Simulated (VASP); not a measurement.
# Li6Nb8AlO24 (a cell with a defect) in VASP: single point with PBE

Aim: the single point of Li6Nb8AlO24 (a cell with a defect) with PBE.

Everything below comes from runs of VASP 6.6.1. Logs are shortened: lines on timing, memory, paths and dates and some standing lists are left out, and cuts for length are marked.

## (1) The cell of the first run

The cell holds a defect, 39 atoms: a = 5.550 Å, b = 11.101 Å, c = 11.101 Å, α = 55.75°, β = 55.75°, γ = 55.75°.

## (2) Single point, PBE

INCAR reads:

```
SYSTEM = Li6Nb8AlO24
  PREC = Accurate
  ENCUT = 650
  EDIFF = 1E-6
  ISMEAR = -1
  SIGMA = 0.01
  LREAL = Auto
  LASPH = .TRUE.
  NELM = 120
  ALGO = Normal
  ISIF = 2
  LWAVE = .FALSE.
  LCHARG = .TRUE.
  GGA = PE
  LELF = .TRUE.
  LVHAR = .TRUE.
  NBANDS = 160
  NELECT = 268.0
  GGA_COMPAT = .FALSE.
```

KPOINTS reads:

```
Automatic mesh
0
Gamma
  2 2 2
  0.5 0.5 0.5
```

POSCAR reads:

```
Li6Nb8AlO24
1.0
    2.5949501400      1.4981951600      4.6722232500
   -5.1899002700      2.9963903200      9.3444465000
    0.0000000000     -5.9927806400      9.3444465000
Al Li Nb O
1 6 8 24
Direct
    0.7016504200      0.3507936400      0.3547976500
    0.2228038300      0.1082280300      0.1121892700
    0.7187342100      0.3555954000      0.8591798100
    0.2266771700      0.1178173100      0.6112078600
    0.7250822900      0.8606454400      0.3515577900
    0.2212911300      0.6177972000      0.1144218100
    0.7105288400      0.8642673700      0.8668987900
    0.9826871400      0.5085568400      0.5063060500
    0.4913022700      0.2460006000      0.2535867900
    1.0064587900      0.5065978100      0.9916511500
    0.4854251100      0.2569159300      0.7487284300
    1.0056927400      0.9893813800      0.5090529100
    0.5046898900      0.7457953000      0.2507228400
    0.9996143600      1.0001692600      0.9969944500
    0.5007024400      0.7495079300      0.7493087900
    0.3069304100      0.3243568900      0.4408365600
    0.6474090100      0.4398698700      0.1529305300
    0.8793523300      0.1528014500      0.3253661600
    0.3960234300      0.0672764800      0.3935716700
    0.7670136400      0.1962931800      0.0740565400
    0.0992742700      0.3795073200      0.2206324800
    0.2773510400      0.3246518100      0.9399513900
    0.6646874600      0.4341002100      0.6380971900
    0.8877378600      0.1367832200      0.8200615800
    0.3886220300      0.0736030100      0.8852531200
    0.7602598700      0.2171873200      0.5510836200
    0.1315852400      0.3874010400      0.6980952800
    0.2725654600      0.8313730700      0.4331367500
    0.6461265900      0.9422064000      0.1382117900
    0.8885756800      0.6413381400      0.3221420900
    0.4402197700      0.5492338900      0.3766065000
    0.7858976700      0.6944473400      0.0696251900
    0.1495938100      0.8839790600      0.1941134700
    0.2744197200      0.8220020700      0.9418386000
    0.6411066800      0.9410024700      0.6402049000
    0.8607900000      0.6393815200      0.8313062900
    0.3842469300      0.5687351300      0.8935486400
    0.7682431900      0.6965189800      0.5690498700
    0.1334184200      0.8931709000      0.6942776600
```

Potentials or basis: VASP PAW PBE potentials, release 64 (Al, Li_sv, Nb_sv, O).

Started as:

```bash
$ cat potpaw_PBE.64/Al/POTCAR potpaw_PBE.64/Li_sv/POTCAR potpaw_PBE.64/Nb_sv/POTCAR potpaw_PBE.64/O/POTCAR > POTCAR
$ mpirun -np 1 vasp_std > vasp.out
```

OUTCAR:

```text
SYSTEM = Li6Nb8AlO24
   PREC = Accurate
   ENCUT = 650
   EDIFF = 1E-6
   ISMEAR = -1
   LREAL = Auto
   LASPH = .TRUE.
   NELM = 120
   ISIF = 2
   GGA = PE
   NELECT = 268.0

 ion  position               nearest neighbor table
   1  0.702  0.351  0.355-  31 1.90  26 1.92  21 1.94  16 1.96  18 1.98  17 2.01   9 2.91   8 3.12
                            12 3.13  10 3.14
   2  0.223  0.108  0.112-  29 2.07  22 2.12  18 2.16
   3  0.719  0.356  0.859-  27 2.04  20 2.08  37 2.11  23 2.24  22 2.25  24 2.27
   4  0.227  0.118  0.611-  24 2.04  35 2.07  16 2.09
   5  0.725  0.861  0.352-  33 2.05  19 2.08  38 2.10  29 2.22  30 2.22
   6  0.221  0.618  0.114-  34 2.03  30 2.03  17 2.15
   7  0.711  0.864  0.867-  25 2.02  32 2.05  39 2.09
   8  0.983  0.509  0.506-  23 1.82  30 1.89  16 2.00  38 2.04  27 2.13  31 2.27   1 3.12
   9  0.491  0.246  0.254-  19 1.85  20 1.86  21 1.93  16 2.18  18 2.20  17 2.22   1 2.91
  10  0.006  0.507  0.992-  36 1.82  22 1.89  17 1.97  37 2.07  32 2.14  21 2.31   1 3.14
  11  0.485  0.257  0.749-  27 1.84  25 1.89  26 1.97  22 2.11  23 2.12  24 2.20
  12  0.006  0.989  0.509-  28 1.82  35 1.88  18 1.99  39 2.05  19 2.20  26 2.28   1 3.13
  13  0.505  0.746  0.251-  33 1.88  32 1.89  31 1.93  28 2.12  30 2.14  29 2.17
  14  1.000  0.000  0.997-  24 1.87  34 1.88  29 1.88  25 2.17  33 2.19  20 2.20
  15  0.501  0.750  0.749-  38 1.88  37 1.92  39 1.93  36 2.09  35 2.12  34 2.14
  16  0.307  0.324  0.441-   1 1.96   8 2.00   4 2.09   9 2.18
  17  0.647  0.440  0.153-  10 1.97   1 2.01   6 2.15   9 2.22
  18  0.879  0.153  0.325-   1 1.98  12 1.99   2 2.16   9 2.20
  19  0.396  0.067  0.394-   9 1.85   5 2.08  12 2.20
  20  0.767  0.196  0.074-   9 1.86   3 2.08  14 2.20
  21  0.099  0.380  0.221-   9 1.93   1 1.94  10 2.31
  22  0.277  0.325  0.940-  10 1.89  11 2.11   2 2.12   3 2.25
  23  0.665  0.434  0.638-   8 1.82  11 2.12   3 2.24
  24  0.888  0.137  0.820-  14 1.87   4 2.04  11 2.20   3 2.27
  25  0.389  0.074  0.885-  11 1.89   7 2.02  14 2.17
  26  0.760  0.217  0.551-   1 1.92  11 1.97  12 2.28
  27  0.132  0.387  0.698-  11 1.84   3 2.04   8 2.13
  28  0.273  0.831  0.433-  12 1.82  13 2.12
  29  0.646  0.942  0.138-  14 1.88   2 2.07  13 2.17   5 2.22
  30  0.889  0.641  0.322-   8 1.89   6 2.03  13 2.14   5 2.22
  31  0.440  0.549  0.377-   1 1.90  13 1.93   8 2.27
  32  0.786  0.694  0.070-  13 1.89   7 2.05  10 2.14
  33  0.150  0.884  0.194-  13 1.88   5 2.05  14 2.19
  34  0.274  0.822  0.942-  14 1.88   6 2.03  15 2.14
  35  0.641  0.941  0.640-  12 1.88   4 2.07  15 2.12
  36  0.861  0.639  0.831-  10 1.82  15 2.09
  37  0.384  0.569  0.894-  15 1.92  10 2.07   3 2.11
  38  0.768  0.697  0.569-  15 1.88   8 2.04   5 2.10
  39  0.133  0.893  0.694-  15 1.93  12 2.05   7 2.09

  LATTYP: Found a base centered monoclinic cell.
 ALAT       =    15.1977748256
 B/A-ratio  =     0.6829815986
 C/A-ratio  =     0.3652177898
 COS(beta)  =    -0.0918250328
[... 196 lines left out ...]
   PSTRESS=    0.0 pullay stress
   NELECT =     268.0000    total number of electrons
   NUPDOWN=      -1.0000    fix difference up-down
   EMIN   =  10.00;   EMAX   =-10.00  energy-range for DOS
   EFERMI =   0.00;   METHOD = LEGACY
   ISMEAR =    -1;   SIGMA  =   0.01  broadening in eV -4-tet -1-fermi 0-gaus
   EFERMI_NEDOS =   21; number of points for ismear=-14 and -15
   IALGO  =     38    algorithm
   IMIX   =      4    mixing-type and parameters
     AMIX     =   0.40;   BMIX     =  1.00
     AMIX_MAG =   1.60;   BMIX_MAG =  1.00
  volume/ion in A,a.u.               =      11.18        75.43
  Fermi-wavevector in a.u.,A,eV,Ry     =   1.392010  2.630517 26.363897  1.937692
  Thomas-Fermi vector in A             =   2.515794
   LORBIT       =      0    0 simple, 1 ext, 2 COOP (PROOUT), +10 PAW based schemes
   GGA     = PE    functional components
   LHFCALC =     F    Hartree Fock is set to
   AEXX    =    0.0000 exact exchange contribution
   IVDW    =     0    specifies the selected vdW correction
   LEPSILON=     F    determine dielectric tensor
   LRPA    =     F    only Hartree local field effects (RPA)
 non-spin polarized calculation
  energy-cutoff  :      650.00
  volume of cell :      435.95
 maximum number of plane-waves:     16418
 NGX is ok and might be reduce to    48
   NGX = 23   NGY = 47   NGZ = 47

 number of electron     267.9999997 magnetization

 Free energy of the ion-electron system (eV)
  ---------------------------------------------------
  ext. energy  EPLUGINS =         0.00000000
  ---------------------------------------------------
  free energy    TOTEN  =      -324.82530706 eV

  energy without entropy =     -324.82530706  energy(sigma->0) =     -324.82530706

 E-fermi :   3.8160     XC(G=0): -10.6126

 val. band max:        3.4142732740   @ k =  -0.2500   0.2500   0.2500
 cond. band min:       6.8014839136   @ k =   0.2500  -0.2500   0.2500
 fundamental gap:      3.3872106396
 Fermi energy:         3.8160263965

 k-point     1 :       0.2500    0.2500    0.2500
  band No.  band energies     occupation
      1     -51.1073      2.00000
      2     -50.9586      2.00000
      3     -50.9277      2.00000
      4     -50.8960      2.00000
      5     -50.8571      2.00000
      6     -50.8324      2.00000
[... 585 lines left out ...]
    145       7.7839      0.00000
    146       7.8413      0.00000
 [bands above 146 left out]

------------------------ aborting loop because EDIFF is reached ----------------------------------------

  FORCE on cell =-STRESS in cart. coord.  units (eV):
  Direction    XX          YY          ZZ          XY          YZ          ZX
  --------------------------------------------------------------------------------------
  -------------------------------------------------------------------------------------
  Total      -13.8620866    -14.1416567    -11.9263620      0.1760679      0.1450308     -0.1021967
  in kB      -50.9456320    -51.9731019    -43.8315003      0.6470808      0.5330141     -0.3755910
  external PRESSURE =     -48.9167447 kB  Pullay stress =       0.0000000 kB

 VOLUME and BASIS-vectors are now :
 -----------------------------------------------------------------------------
  energy-cutoff  :      650.00
  volume of cell :      435.95
      direct lattice vectors                 reciprocal lattice vectors
     2.594950140  1.498195160  4.672223250     0.192681930  0.111244964  0.071343623
    -5.189900270  2.996390320  9.344446500    -0.096340965  0.055622482  0.035671811
     0.000000000 -5.992780640  9.344446500     0.000000000 -0.111244964  0.035671811

 POSITION                                       TOTAL-FORCE (eV/Angst)
 -----------------------------------------------------------------------------------
      0.00016     -0.02390      9.87163        -0.012290     -0.015592      0.007765
      0.01647     -0.01423      3.10067        -0.004813      0.003555     -0.004525
      0.01957     -3.00657     14.70949         0.001710     -0.003014     -0.003775
     -0.02324     -2.97020      7.87142         0.001784     -0.000521     -0.002645
     -2.58511      1.55834     14.71511         0.006160     -0.009403     -0.004169
     -2.63207      1.49699      7.87610         0.004143      0.002184     -0.002378
[... 31 lines left out ...]
     -1.62131     -0.17217     15.41544        -0.015378     -0.001982      0.011420
     -4.28925     -1.28448     15.45719         0.032033      0.005896      0.000320
 -----------------------------------------------------------------------------------
    total drift:                               -0.001824     -0.013450      0.002019

  FREE ENERGIE OF THE ION-ELECTRON SYSTEM (eV)
  ---------------------------------------------------
  free  energy   TOTEN  =      -324.8253070554 eV

  energy  without entropy=     -324.8253070554  energy(sigma->0) =     -324.82530706
```

OSZICAR:

```text
N       E                     dE             d eps       ncg     rms          rms(c)
DAV:   1     0.372060002246E+04    0.37206E+04   -0.16066E+05  1280   0.206E+03
DAV:   2     0.693785582274E+02   -0.36512E+04   -0.35118E+04  1496   0.698E+02
DAV:   3    -0.365509216016E+03   -0.43489E+03   -0.43074E+03  1944   0.217E+02
DAV:   4    -0.392932776220E+03   -0.27424E+02   -0.27363E+02  2200   0.508E+01
DAV:   5    -0.396133124604E+03   -0.32003E+01   -0.31986E+01  2264   0.119E+01    0.539E+01
DAV:   6    -0.324749621182E+03    0.71384E+02   -0.38039E+02  1712   0.604E+01    0.199E+01
DAV:   7    -0.324599570048E+03    0.15005E+00   -0.37687E+01  1976   0.202E+01    0.973E+00
DAV:   8    -0.324798400345E+03   -0.19883E+00   -0.43413E+00  2152   0.661E+00    0.468E+00
DAV:   9    -0.324830819440E+03   -0.32419E-01   -0.11001E+00  1840   0.378E+00    0.185E+00
DAV:  10    -0.324820600271E+03    0.10219E-01   -0.18234E-01  1888   0.186E+00    0.451E-01
DAV:  11    -0.324823706925E+03   -0.31067E-02   -0.32178E-02  1728   0.646E-01    0.245E-01
DAV:  12    -0.324824873716E+03   -0.11668E-02   -0.44259E-03  2296   0.258E-01    0.144E-01
DAV:  13    -0.324825206371E+03   -0.33266E-03   -0.92704E-04  1608   0.997E-02    0.458E-02
DAV:  14    -0.324825307689E+03   -0.10132E-03   -0.24589E-04  2024   0.603E-02    0.290E-02
DAV:  15    -0.324825304876E+03    0.28137E-05   -0.54509E-05  2064   0.266E-02    0.129E-02
DAV:  16    -0.324825306311E+03   -0.14350E-05   -0.82234E-06  1376   0.909E-03    0.488E-03
DAV:  17    -0.324825307055E+03   -0.74481E-06   -0.11593E-06   816   0.583E-03
   1 F= -.32482531E+03 E0= -.32482531E+03  d E =0.000000E+00
```

It took 29 min on 1 thread of Intel Xeon Platinum 8488C (Sapphire Rapids), shared host; peak memory 1 GiB.

Results:

| Quantity | Value |
| --- | --- |
| Free energy | -324.8253 eV |
| Largest force | 0.059 eV/Å |

Forces in eV/Å, atoms in the order of the input:
```
Al  -0.012 -0.016  0.008
Li  -0.005  0.004 -0.005
Li   0.002 -0.003 -0.004
Li   0.002 -0.001 -0.003
Li   0.006 -0.009 -0.004
Li   0.004  0.002 -0.002
Li   0.006 -0.001 -0.008
Nb  -0.006  0.013  0.010
Nb   0.013  0.027  0.032
Nb  -0.005  0.022  0.015
Nb   0.032  0.047  0.017
Nb   0.031 -0.004  0.031
Nb   0.015 -0.036  0.001
Nb   0.015  0.006  0.015
Nb   0.011  0.031  0.006
O    0.001 -0.014  0.038
O    0.000  0.027 -0.024
O   -0.015 -0.031 -0.016
O   -0.031 -0.013 -0.024
O   -0.008  0.031  0.013
O    0.042 -0.006 -0.040
O    0.023 -0.029  0.035
O    0.014 -0.024 -0.019
O   -0.024 -0.015 -0.009
O   -0.037 -0.010  0.001
O   -0.022 -0.025  0.030
O    0.004  0.017 -0.035
O    0.006  0.015  0.018
O    0.011  0.010 -0.044
O   -0.026 -0.012 -0.006
O   -0.003  0.017 -0.018
O   -0.001 -0.024  0.030
O    0.007  0.018  0.003
O   -0.010 -0.005  0.024
O    0.005  0.001 -0.041
O   -0.026 -0.017 -0.023
O   -0.036  0.002 -0.014
O   -0.015 -0.002  0.011
O    0.032  0.006  0.000
```

Caveat: the k points lie up to 0.57 Å⁻¹ apart; the cell carries a net charge on a neutralising background, which shifts energy and pressure; the cell is charged against a uniform background, so pressure and absolute levels hang on convention.
